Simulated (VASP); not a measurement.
# YIn (P4/mmm) in VASP: further runs, part 2 of 2

VASP 6.6.1. Earlier steps stand in the parts before.

**5. Single point, PBEsol (24.10 Å³/atom)**

INCAR

```
SYSTEM = YIn
PREC     = Accurate       ! precision mode
ENCUT    = 520            ! plane-wave cutoff, eV
EDIFF    = 1E-6           ! SCF threshold, eV
ISMEAR   = 0              ! smearing method
SIGMA    = 0.15           ! smearing width, eV
LREAL    = .FALSE.        ! projectors in reciprocal space
LASPH    = .TRUE.         ! aspherical terms in the spheres
NELM     = 80             ! most SCF steps
ALGO     = Fast           ! electronic algorithm
ISIF     = 2              ! what is computed and relaxed
LWAVE    = .FALSE.        ! write WAVECAR
LCHARG   = .FALSE.        ! write CHGCAR
GGA      = PS             ! functional
NBANDS   = 19             ! bands
```

KPOINTS

```
Automatic mesh
0
G
  14 14 14
  0 0 0
```

POSCAR

```
YIn
1.0
    3.3946428465      0.0000000000      0.0000000000
    0.0000000000      3.3946428465      0.0000000000
    0.0000000000      0.0000000000      4.1821999869
Y In
1 1
Direct
    0.5000000000      0.5000000000      0.5000000000
    0.0000000000      0.0000000000      0.0000000000
```

Potentials or basis: VASP PAW PBE potentials, release 64 (Y_sv, In_d).

The run is started by

```
> cat potpaw_PBE.64/Y_sv/POTCAR potpaw_PBE.64/In_d/POTCAR > POTCAR
> mpirun -np 1 vasp_std > vasp.out
```

OUTCAR:

```text
SYSTEM = YIn
   PREC = Accurate
   ENCUT = 520
   EDIFF = 1E-6
   ISMEAR = 0
   LREAL = .FALSE.
   LASPH = .TRUE.
   NELM = 80
   ISIF = 2
   GGA = PS

 ion  position               nearest neighbor table
   1  0.500  0.500  0.500-   2 3.18   2 3.18   2 3.18   2 3.18   2 3.18   2 3.18   2 3.18   2 3.18

   2  0.000  0.000  0.000-   1 3.18   1 3.18   1 3.18   1 3.18   1 3.18   1 3.18   1 3.18   1 3.18

  LATTYP: Found a simple tetragonal cell.
 ALAT       =     3.3946428465
 C/A-ratio  =     1.2320000000

  Lattice vectors:

 A1 = (   3.3946428465,   0.0000000000,   0.0000000000)
 A2 = (   0.0000000000,   3.3946428465,   0.0000000000)
 A3 = (   0.0000000000,   0.0000000000,   4.1821999869)

Analysis of symmetry for initial positions (statically):
=====================================================================
 Subroutine PRICEL returns:
 Original cell was already a primitive cell.

 Routine SETGRP: Setting up the symmetry group for a
 simple tetragonal supercell.

 Subroutine GETGRP returns: Found 16 space group operations
 (whereof 16 operations were pure point group operations)
 out of a pool of 16 trial point group operations.

The static configuration has the point symmetry D_4h.

[... 160 lines left out ...]
  energy without entropy =      -10.88820323  energy(sigma->0) =      -10.89496055

 E-fermi :   6.5427     XC(G=0): -10.8266

 val. band max:        6.5118924225   @ k =   0.2143   0.1429   0.5000
 cond. band min:       6.5497765773   @ k =   0.4286   0.0000   0.4286
 fundamental gap:      0.0378841548
 Fermi energy:         6.5427470739

 k-point     1 :       0.0000    0.0000    0.0000
  band No.  band energies     occupation
      1     -35.9532      2.00000
      2     -16.0430      2.00000
      3     -15.7572      2.00000
      4     -15.7572      2.00000
      5      -7.8664      2.00000
      6      -7.7427      2.00000
[... 505 lines left out ...]
      6      -7.7030      2.00000
[... 11 lines left out ...]
     18      13.7653      0.00000
     19      14.6897      0.00000

 [... further k-points ...]

------------------------ aborting loop because EDIFF is reached ----------------------------------------

  FORCE on cell =-STRESS in cart. coord.  units (eV):
  Direction    XX          YY          ZZ          XY          YZ          ZX
  --------------------------------------------------------------------------------------
  -------------------------------------------------------------------------------------
  Total        1.0786464      1.0786464      1.0841047      0.0000000      0.0000000      0.0000000
  in kB       35.8588805     35.8588805     36.0403378      0.0000000      0.0000000      0.0000000
  external PRESSURE =      35.9193663 kB  Pullay stress =       0.0000000 kB

 VOLUME and BASIS-vectors are now :
 -----------------------------------------------------------------------------
  energy-cutoff  :      520.00
  volume of cell :       48.19
      direct lattice vectors                 reciprocal lattice vectors
     3.394642847  0.000000000  0.000000000     0.294581800  0.000000000  0.000000000
     0.000000000  3.394642847  0.000000000     0.000000000  0.294581800  0.000000000
     0.000000000  0.000000000  4.182199987     0.000000000  0.000000000  0.239108604

 POSITION                                       TOTAL-FORCE (eV/Angst)
 -----------------------------------------------------------------------------------
      1.69732      1.69732      2.09110         0.000000      0.000000      0.000000
      0.00000      0.00000      0.00000         0.000000      0.000000      0.000000
 -----------------------------------------------------------------------------------
    total drift:                               -0.000000      0.000000      0.000000

  FREE ENERGIE OF THE ION-ELECTRON SYSTEM (eV)
  ---------------------------------------------------
  free  energy   TOTEN  =       -10.9017178752 eV

  energy  without entropy=      -10.8882032323  energy(sigma->0) =      -10.89496055
```

stdout:

```text
POSCAR found type information on POSCAR Y In
 POSCAR found :  2 types and       2 ions
 scaLAPACK will be used
 -----------------------------------------------------------------------------
|                                                                             |
|                                                                             |
|     You enforced a specific xc type in the INCAR file but a different       |
|     I HOPE YOU KNOW WHAT YOU ARE DOING!                                     |
|                                                                             |
 -----------------------------------------------------------------------------

 LDA part: xc-table for (Slater+PW92), standard interpolation
 POSCAR, INCAR and KPOINTS ok, starting setup
 FFT: planning ... GRIDC
 FFT: planning ... GRID_SOFT
 FFT: planning ... GRID
 WAVECAR not read
 entering main loop
WARNING in EDDRMM: call to ZHEGV failed, returncode =   8  4     12
WARNING in EDDRMM: call to ZHEGV failed, returncode =   8  4     11
WARNING in EDDRMM: call to ZHEGV failed, returncode =   8  4     17
WARNING in EDDRMM: call to ZHEGV failed, returncode =   8  4     17
WARNING in EDDRMM: call to ZHEGV failed, returncode =   8  4     16
WARNING in EDDRMM: call to ZHEGV failed, returncode =   6  3     18
WARNING in EDDRMM: call to ZHEGV failed, returncode =   8  4     12
WARNING in EDDRMM: call to ZHEGV failed, returncode =   6  3     13
```

It took 3.9 min on 1 thread of Intel Xeon 6975P-C (Granite Rapids), shared host; peak memory 0.42 GiB.

Results:

```yaml
Free_energy: -10.9017 eV
Pressure: 3.6 GPa
Band_gap_on_the_k_mesh: zero (bands 12 and 13 overlap by 2.26 eV)
```

Levels at points of the mesh, in eV from the Fermi level:
| k point | band 9 | band 10 | band 11 | band 12 | band 13 | band 14 | band 15 | band 16 |
| --- | --- | --- | --- | --- | --- | --- | --- | --- |
| (0.00, 0.00, 0.00) | -14.12 | -8.40 | -0.72 | -0.29 | 1.05 | 3.78 | 3.78 | 4.87 |
| (0.50, 0.00, 0.00) | -14.06 | -5.19 | -4.11 | -0.90 | 0.20 | 1.88 | 3.94 | 5.69 |
| (0.50, 0.50, 0.00) | -13.96 | -4.38 | -0.93 | -0.93 | 0.43 | 1.44 | 1.44 | 4.13 |
| (0.00, 0.00, 0.50) | -14.12 | -6.63 | -4.43 | -0.20 | 1.76 | 1.76 | 2.78 | 4.84 |
| (0.50, 0.00, 0.50) | -14.04 | -5.57 | -2.04 | -0.95 | -0.49 | 2.75 | 3.46 | 3.79 |
| (0.50, 0.50, 0.50) | -13.96 | -2.61 | -2.54 | -2.54 | -1.91 | 4.07 | 4.13 | 4.76 |

Caveat: the cell stands under pressure; the PAW data sets were made with another functional, which shifts forces and pressure a little; spin-orbit coupling is left out, which moves the levels of the heavy elements.

**6. Summary**

| cell | further INCAR settings | gap on the mesh (eV) | pressure (GPa) |
| --- | --- | --- | --- |
| a = 3.474, b = 3.474, c = 3.993 Å, 2 atoms | ALGO = Fast; EDIFF = 1e-07; NBANDS = 19 | none | 3.8 |
| a = 3.812, b = 3.812, c = 3.317 Å, 2 atoms | ALGO = Fast; EDIFF = 1e-07; NBANDS = 19 | none | 4.0 |
| a = 3.167, b = 3.167, c = 4.806 Å, 2 atoms | ALGO = Fast; EDIFF = 1e-06; NBANDS = 19 | none | 2.4 |
| a = 3.395, b = 3.395, c = 4.182 Å, 2 atoms | ALGO = Fast; EDIFF = 1e-06; NBANDS = 19 | none | 3.6 |

Alike in all rows: task single point; level PBEsol; potentials or basis VASP PAW PBE potentials, release 64 (Y_sv, In_d); no spin polarisation; k mesh 14 × 14 × 14; cutoff (eV) 520; smearing gaussian 0.15 eV.

Caveats: the PAW data sets were made with another functional, which shifts forces and pressure a little; spin-orbit coupling is left out, which moves the levels of the heavy elements; the cell stands under pressure (at least some runs); the stress differs along the axes, from -3 to 5 GPa (at least some runs).

Total energies depend on the potentials used, so only differences within one code and one set of settings carry meaning.

The gap in the log of VASP goes by the Fermi energy; the results here count the filled bands.